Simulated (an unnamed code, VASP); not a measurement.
**Te2Pd (Merenskyite) in two plane-wave programs**

Wanted: the spread between two codes on one cell, functional and k mesh. The cell is taken from a series of VASP runs on this material, whose earlier steps may have relaxed, scaled or displaced it; both programs get it as it stands.

Calculated with the unnamed code; plane waves, with VASP 6.6.1 beside it; zone-centre phonons at PBEsol.

## (1) The structure

Symmetry: P-3m1, No. 164, trigonal system. Conventional cell: a = 4.036 Å, b = 4.036 Å, c = 5.087 Å, α = 90.00°, β = 90.00°, γ = 120.00°. Te has 3 Pd at 2.70 Å nearest. Nearest to Pd lie 6 Te at 2.70 Å. Farther neighbours and most contacts between anions are not listed.

Structure file:

```xyz
3
Lattice="4.0359 0.0000 0.0000 -2.0179 3.4952 0.0000 0.0000 0.0000 5.0869" Properties=species:S:1:pos:R:3 pbc="T T T"
Te    2.0179    1.1651    3.7305
Te    0.0000    2.3301    1.3564
Pd    0.0000    0.0000    0.0000
```

## (2) VASP: zone-centre phonons, PBEsol

Second derivatives magnify differences that forces hide, and they need a tight electronic threshold.

Lines of VASP's logs that name or quote its potential files are left out.

INCAR reads:

```
SYSTEM = Te2Pd
PREC = Accurate
ENCUT = 450
EDIFF = 1E-08
NELM = 100
ISMEAR = 1
SIGMA = 0.15
LREAL = .FALSE.
ALGO = Normal
GGA = PS
NBANDS = 17
LORBIT = 11
LWAVE = .FALSE.
LCHARG = .FALSE.
KPAR = 4
IBRION = 8
ISIF = 2
```

POSCAR reads:

```
Te2Pd
1.0
    4.0358525421      0.0000000000      0.0000000000
   -2.0179262710      3.4951508274      0.0000000000
    0.0000000000      0.0000000000      5.0868682168
Te Pd
2 1
Direct
    0.6666666667      0.3333333333      0.7333521128
    0.3333333333      0.6666666667      0.2666478872
    0.0000000000      0.0000000000      0.0000000000
```

KPOINTS reads:

```
Automatic mesh
0
Gamma
10 10 8
0 0 0
```

PAW data sets: Te and Pd (PBE family, release 64).

Started as:

```sh
> mpirun -np 4 vasp_std
```

Numbers of over 12 decimals in the logs are rounded to 6 here.

What it wrote:

```text
[banner, memory and clock lines left out]
running    4 mpi-ranks, on    1 nodes
 distrk:  each k-point on    1 cores,    4 groups
 distr:  one band on    1 cores,    1 groups

 POSCAR found type information on POSCAR TePd
 POSCAR found :  2 types and       3 ions
|                                                                             |
|               ----> ADVICE to this user running VASP <----                  |
|                                                                             |
|     You enforced a specific xc type in the INCAR file but a different       |
|     [... a line on the potential file left out ...]
|     I HOPE YOU KNOW WHAT YOU ARE DOING!                                     |
|                                                                             |

 LDA part: xc-table for (Slater+PW92), standard interpolation
 POSCAR, INCAR and KPOINTS ok, starting setup
 FFT: planning ... GRIDC
 FFT: planning ... GRID_SOFT
 FFT: planning ... GRID
 WAVECAR not read
 entering main loop
       N       E                     dE             d eps       ncg     rms          rms(c)
DAV:   1     0.973276213507E+02    0.97328E+02   -0.84987E+03  3196   0.976E+02
DAV:   2    -0.105298823276E+02   -0.10786E+03   -0.10510E+03  3924   0.199E+02
DAV:   3    -0.143783903823E+02   -0.38485E+01   -0.38163E+01  3784   0.390E+01
DAV:   4    -0.144318799401E+02   -0.53490E-01   -0.53403E-01  4160   0.485E+00
DAV:   5    -0.144330753695E+02   -0.11954E-02   -0.11954E-02  4039   0.655E-01    0.121E+01
DAV:   6    -0.142631908250E+02    0.16988E+00   -0.18577E+00  3332   0.135E+01    0.766E+00
DAV:   7    -0.141647880497E+02    0.98403E-01   -0.68341E-01  3321   0.965E+00    0.383E+00
DAV:   8    -0.141248922632E+02    0.39896E-01   -0.13627E-01  3488   0.359E+00    0.911E-01
DAV:   9    -0.141243793124E+02    0.51295E-03   -0.57307E-03  3754   0.568E-01    0.537E-01
DAV:  10    -0.141240947391E+02    0.28457E-03   -0.16957E-03  3485   0.271E-01    0.868E-02
DAV:  11    -0.141240632723E+02    0.31467E-04   -0.23990E-04  3477   0.101E-01    0.298E-02
DAV:  12    -0.141240631090E+02    0.16330E-06   -0.14800E-05  4053   0.271E-02    0.192E-02
DAV:  13    -0.141240626819E+02    0.42708E-06   -0.39627E-06  3540   0.148E-02    0.883E-03
DAV:  14    -0.141240623539E+02    0.32806E-06   -0.91132E-07  3476   0.940E-03    0.297E-03
DAV:  15    -0.141240623381E+02    0.15802E-07   -0.66808E-08  3767   0.178E-03    0.125E-03
DAV:  16    -0.141240623550E+02   -0.16951E-07   -0.27166E-09  1827   0.535E-04    0.528E-04
DAV:  17    -0.141240623692E+02   -0.14119E-07   -0.19054E-09  1744   0.341E-04    0.454E-05
DAV:  18    -0.141240623694E+02   -0.27012E-09   -0.24293E-10  1729   0.979E-05
   1 F= -.14124062E+02 E0= -.14123472E+02  d E =-.177171E-02
 Linear response reoptimize wavefunctions to high precision
DAV:   1    -0.141240623688E+02    0.64279E-09   -0.51975E-11  1761   0.658E-05
DAV:   2    -0.141240623688E+02    0.14779E-10   -0.50436E-12  1689   0.186E-05
 Linear response DOF=           4
 Linear response progress:
  Degree of freedom:   1/  4
       N       E                     dE             d eps       ncg     rms          rms(c)
RMM:   1    -0.436648380245E-01   -0.43665E-01    0.34149E-02 33747   0.106E+00
RMM:   2    -0.428938820800E-01    0.77096E-03   -0.14587E-03 21465   0.226E-01    0.810E-02
RMM:   3    -0.428218815854E-01    0.72000E-04   -0.50031E-05 22620   0.463E-02    0.530E-02
RMM:   4    -0.427653162636E-01    0.56565E-04   -0.15246E-05 23503   0.244E-02    0.736E-03
RMM:   5    -0.427663408315E-01   -0.10246E-05   -0.47647E-07 23856   0.460E-03    0.409E-03
RMM:   6    -0.427675932653E-01   -0.12524E-05   -0.25794E-07 23996   0.189E-03    0.962E-04
RMM:   7    -0.427671074490E-01    0.48582E-06   -0.79359E-08 24499   0.387E-04    0.418E-04
RMM:   8    -0.427668061230E-01    0.30133E-06    0.47412E-08 24420   0.164E-04    0.810E-05
RMM:   9    -0.427667458756E-01    0.60247E-07    0.15206E-08 24592   0.839E-05    0.317E-05
RMM:  10    -0.427667044770E-01    0.41399E-07    0.13361E-08 24730   0.482E-05    0.566E-06
RMM:  11    -0.427667102078E-01   -0.57309E-08    0.12694E-09 25809   0.349E-05    0.149E-06
 first order change of Fermi-energy  -0.10052E-04
 force on displaced ion       1 direction 1 :  -3.397  -0.001   0.000
 Linear response progress:
  Degree of freedom:   2/  4
       N       E                     dE             d eps       ncg     rms          rms(c)
RMM:   1    -0.545640228617E-01   -0.54564E-01    0.37972E-02  7674   0.106E+00
RMM:   2    -0.527760317813E-01    0.17880E-02   -0.16229E-03  4990   0.237E-01    0.124E-01
RMM:   3    -0.526982203858E-01    0.77811E-04   -0.25192E-04  5296   0.101E-01    0.880E-02
RMM:   4    -0.526095842066E-01    0.88636E-04   -0.81262E-05  5282   0.579E-02    0.582E-02
RMM:   5    -0.525416936090E-01    0.67891E-04   -0.15594E-05  5406   0.252E-02    0.888E-03
RMM:   6    -0.525453685441E-01   -0.36749E-05   -0.66069E-07  5522   0.375E-03    0.586E-03
RMM:   7    -0.525461801342E-01   -0.81159E-06   -0.29149E-07  5494   0.220E-03    0.101E-03
RMM:   8    -0.525452804632E-01    0.89967E-06    0.35626E-08  5590   0.768E-04    0.544E-04
RMM:   9    -0.525447726282E-01    0.50784E-06    0.11483E-08  5691   0.173E-04    0.102E-04
RMM:  10    -0.525448325174E-01   -0.59889E-07   -0.10439E-08  5779   0.757E-05    0.430E-05
RMM:  11    -0.525447956921E-01    0.36825E-07   -0.47916E-09  5702   0.560E-05    0.124E-05
RMM:  12    -0.525447972723E-01   -0.15802E-08   -0.21917E-08  6067   0.417E-05    0.557E-06
 first order change of Fermi-energy   0.46878E+00
 force on displaced ion       1 direction 3 :  -0.000   0.000  -6.335
 Linear response progress:
  Degree of freedom:   3/  4
       N       E                     dE             d eps       ncg     rms          rms(c)
RMM:   1    -0.260694085373E+00   -0.26069E+00   -0.26736E-01 12868   0.337E+00
RMM:   2    -0.256527053182E+00    0.41670E-02   -0.60689E-03 11590   0.490E-01    0.150E-01
RMM:   3    -0.256726556296E+00   -0.19950E-03   -0.16493E-04 12487   0.911E-02    0.910E-02
RMM:   4    -0.257310804541E+00   -0.58425E-03   -0.30261E-04 12781   0.999E-02    0.142E-02
RMM:   5    -0.257241492458E+00    0.69312E-04   -0.92216E-06 13030   0.204E-02    0.774E-03
RMM:   6    -0.257229866526E+00    0.11626E-04   -0.25073E-06 13019   0.878E-03    0.140E-03
RMM:   7    -0.257221997656E+00    0.78689E-05   -0.41888E-07 13197   0.319E-03    0.119E-03
RMM:   8    -0.257214055626E+00    0.79420E-05   -0.25120E-07 13436   0.893E-04    0.579E-04
RMM:   9    -0.257208328853E+00    0.57268E-05   -0.82508E-08 13111   0.116E-03    0.106E-04
RMM:  10    -0.257208433462E+00   -0.10461E-06   -0.70735E-08 13530   0.301E-04    0.362E-05
RMM:  11    -0.257208495440E+00   -0.61978E-07   -0.44222E-08 13822   0.115E-04    0.160E-05
RMM:  12    -0.257208563450E+00   -0.68010E-07   -0.18470E-08 14078   0.947E-05    0.134E-06
RMM:  13    -0.257208571493E+00   -0.80427E-08   -0.28621E-08 13888   0.773E-05    0.593E-07
 first order change of Fermi-energy  -0.55224E-04
 force on displaced ion       3 direction 1 :  -9.447   0.000   0.000
 Linear response progress:
  Degree of freedom:   4/  4
       N       E                     dE             d eps       ncg     rms          rms(c)
RMM:   1    -0.268148803103E+00   -0.26815E+00   -0.27138E-01  5455   0.337E+00
RMM:   2    -0.263778494995E+00    0.43703E-02   -0.61399E-03  4805   0.512E-01    0.160E-01
RMM:   3    -0.263863615754E+00   -0.85121E-04   -0.22275E-04  5164   0.104E-01    0.937E-02
RMM:   4    -0.264299310993E+00   -0.43570E-03   -0.37624E-04  5222   0.107E-01    0.170E-02
RMM:   5    -0.264223359866E+00    0.75951E-04   -0.27943E-05  5241   0.316E-02    0.795E-03
RMM:   6    -0.264238973762E+00   -0.15614E-04   -0.72000E-07  5410   0.622E-03    0.204E-03
RMM:   7    -0.264231241720E+00    0.77320E-05   -0.21006E-07  5465   0.261E-03    0.132E-03
RMM:   8    -0.264221162962E+00    0.10079E-04   -0.59317E-08  5471   0.103E-03    0.591E-04
RMM:   9    -0.264213597173E+00    0.75658E-05   -0.19832E-08  5458   0.720E-04    0.921E-05
RMM:  10    -0.264214217466E+00   -0.62029E-06   -0.43850E-08  5524   0.264E-04    0.454E-05
RMM:  11    -0.264213681378E+00    0.53609E-06   -0.68802E-08  5641   0.117E-04    0.834E-06
RMM:  12    -0.264213629508E+00    0.51871E-07   -0.94800E-09  5908   0.808E-05    0.101E-05
RMM:  13    -0.264213697406E+00   -0.67898E-07   -0.13667E-08  5724   0.712E-05    0.279E-06
RMM:  14    -0.264213720038E+00   -0.22632E-07   -0.61417E-09  5734   0.648E-05    0.744E-07
RMM:  15    -0.264213721645E+00   -0.16067E-08   -0.57635E-09  4231   0.618E-05    0.220E-07
 first order change of Fermi-energy  -0.21201E-03
 force on displaced ion       3 direction 3 :  -0.000   0.000  -8.189
 Linear response finished
```

From OUTCAR (step 2):

```text
ion  position               nearest neighbor table
   1  0.667  0.333  0.733-   3 2.70   3 2.70   3 2.70   2 3.33   2 3.33   2 3.33   2 3.58   2 3.58
                             2 3.58
   2  0.333  0.667  0.267-   3 2.70   3 2.70   3 2.70   1 3.33   1 3.33   1 3.33   1 3.58   1 3.58
                             1 3.58
   3  0.000  0.000  0.000-   1 2.70   2 2.70   2 2.70   1 2.70   1 2.70   2 2.70

  LATTYP: Found a hexagonal cell.
 ALAT       =     4.0358525421
 C/A-ratio  =     1.2604197412

 Subroutine GETGRP returns: Found 12 space group operations
 (whereof 12 operations were pure point group operations)

The static configuration has the point symmetry D_3d.

 Found     94 irreducible k-points:

   k-points           NKPTS =     94   k-points in BZ     NKDIM =     94   number of bands    NBANDS=     17

   dimension x,y,z NGX =    28 NGY =   28 NGZ =   36
   dimension x,y,z NGXF=    56 NGYF=   56 NGZF=   72

   ENCUT  =  450.0 eV  33.07 Ry    5.75 a.u.   6.98  6.98  8.80*2*pi/ulx,y,z

   NELECT =      22.0000    total number of electrons

 k-points in reciprocal lattice and weights: Automatic mesh
   0.00000000  0.00000000  0.00000000       0.001
   0.10000000  0.00000000  0.00000000       0.007
   0.20000000  0.00000000  0.00000000       0.007
   0.30000000  0.00000000  0.00000000       0.007
   0.40000000  0.00000000  0.00000000       0.007
   0.50000000 -0.00000000  0.00000000       0.004
   0.10000000  0.10000000  0.00000000       0.007
   0.20000000  0.10000000  0.00000000       0.015
   0.30000000  0.10000000  0.00000000       0.015
[...]
0.40000000  0.20000000  0.50000000       0.007
   0.30000000  0.30000000  0.50000000       0.007

 average (electrostatic) potential at core
       1 -86.4201       2 -86.4201       3 -72.8252

  Total       -0.0025074     -0.0025074      0.0041123     -0.0000000      0.0000000     -0.0000000
  in kB       -0.0559869     -0.0559869      0.0918213     -0.0000000      0.0000000     -0.0000000
  external PRESSURE =      -0.0067175 kB  Pullay stress =       0.0000000 kB

  energy-cutoff  :      450.00
  volume of cell :       71.75
      direct lattice vectors                 reciprocal lattice vectors
     4.035852542  0.000000000  0.000000000     0.247779122  0.143055343  0.000000000
    -2.017926271  3.495150827  0.000000000     0.000000000  0.286110686  0.000000000
     0.000000000  0.000000000  5.086868217     0.000000000  0.000000000  0.196584609

 POSITION                                       TOTAL-FORCE (eV/Angst)
 -----------------------------------------------------------------------------------
      2.01793      1.16505      3.73047        -0.000000     -0.000000     -0.001228
     -0.00000      2.33010      1.35640         0.000000      0.000000      0.001228
      0.00000      0.00000      0.00000         0.000000      0.000000      0.000000
 -----------------------------------------------------------------------------------
    total drift:                               -0.000000     -0.000000     -0.000000

 Eigenvectors and eigenvalues of the dynamical matrix
 ----------------------------------------------------

   1 f  =    5.544912 THz    34.839707 2PiTHz  184.958341 cm-1    22.931901 meV
             X         Y         Z           dx          dy          dz
      2.017926  1.165050  3.730466     0.233557    0.304354   -0.000000
     -0.000000  2.330101  1.356403     0.233557    0.304354    0.000000
      0.000000  0.000000  0.000000    -0.511399   -0.666416    0.000000

   2 f  =    5.544912 THz    34.839707 2PiTHz  184.958341 cm-1    22.931901 meV
             X         Y         Z           dx          dy          dz
      2.017926  1.165050  3.730466     0.304354   -0.233557   -0.000000
     -0.000000  2.330101  1.356403     0.304354   -0.233557    0.000000
      0.000000  0.000000  0.000000    -0.666416    0.511399   -0.000000

   3 f  =    5.163215 THz    32.441435 2PiTHz  172.226307 cm-1    21.353331 meV
             X         Y         Z           dx          dy          dz
      2.017926  1.165050  3.730466    -0.000000   -0.000000   -0.383774
     -0.000000  2.330101  1.356403    -0.000000   -0.000000   -0.383774
      0.000000  0.000000  0.000000     0.000000    0.000000    0.839902

   4 f  =    4.051524 THz    25.456474 2PiTHz  135.144285 cm-1    16.755748 meV
             X         Y         Z           dx          dy          dz
      2.017926  1.165050  3.730466    -0.000000    0.000000   -0.707107
     -0.000000  2.330101  1.356403    -0.000000    0.000000    0.707107
      0.000000  0.000000  0.000000    -0.000000    0.000000   -0.000000

   5 f  =    1.990630 THz    12.507498 2PiTHz   66.400274 cm-1     8.232581 meV
             X         Y         Z           dx          dy          dz
      2.017926  1.165050  3.730466    -0.430466   -0.560980    0.000000
     -0.000000  2.330101  1.356403     0.430466    0.560980   -0.000000
      0.000000  0.000000  0.000000    -0.000000   -0.000000    0.000000

   6 f  =    1.990630 THz    12.507498 2PiTHz   66.400274 cm-1     8.232581 meV
             X         Y         Z           dx          dy          dz
      2.017926  1.165050  3.730466    -0.560980    0.430466    0.000000
     -0.000000  2.330101  1.356403     0.560980   -0.430466   -0.000000
      0.000000  0.000000  0.000000     0.000000    0.000000    0.000000

   7 f/i=    0.000448 THz     0.002818 2PiTHz    0.014958 cm-1     0.001855 meV
             X         Y         Z           dx          dy          dz
      2.017926  1.165050  3.730466     0.287205   -0.519935    0.000000
     -0.000000  2.330101  1.356403     0.287205   -0.519935    0.000000
      0.000000  0.000000  0.000000     0.262335   -0.474912    0.000000

   8 f/i=    0.000448 THz     0.002818 2PiTHz    0.014958 cm-1     0.001855 meV
             X         Y         Z           dx          dy          dz
      2.017926  1.165050  3.730466     0.519935    0.287205   -0.000000
     -0.000000  2.330101  1.356403     0.519935    0.287205   -0.000000
      0.000000  0.000000  0.000000     0.474912    0.262335   -0.000000

   9 f/i=    0.001574 THz     0.009891 2PiTHz    0.052509 cm-1     0.006510 meV
             X         Y         Z           dx          dy          dz
      2.017926  1.165050  3.730466    -0.000000    0.000000    0.593900
     -0.000000  2.330101  1.356403    -0.000000    0.000000    0.593900
      0.000000  0.000000  0.000000    -0.000000    0.000000    0.542738

 ELASTIC MODULI CONTR FROM IONIC RELAXATION (kBar)
 Direction    XX          YY          ZZ          XY          YZ          ZX
 --------------------------------------------------------------------------------
 XX        -494.0812    -32.4997   -235.4598     -0.0000    330.8360      0.0000
 YY         -32.4997   -494.0812   -235.4598     -0.0000   -330.8360     -0.0000
 ZZ        -235.4598   -235.4598   -210.5709     -0.0000     -0.0000     -0.0000
 XY          -0.0000     -0.0000     -0.0000   -230.7908     -0.0000    243.6440
 YZ         330.8360   -330.8360     -0.0000     -0.0000   -474.2497     -0.0000
 ZX           0.0000     -0.0000     -0.0000    243.6440     -0.0000   -257.2130
 --------------------------------------------------------------------------------
```

Energies printed during the response cycles are not total energies of the cell.

[end of part 1 of 2]

[Lines on the potential files, build, host, timing and source positions are cut from VASP's logs without a mark.]

[Logs are printed without paths, hosts, clocks, repeated set-up lines and the standing remarks that a program may print on its own settings, such as how far it seeks lower states.]

[Hosts, paths, dates, database ids (printed as entryN), source tags and the programs' standing remarks are cut or masked in the printed files.]
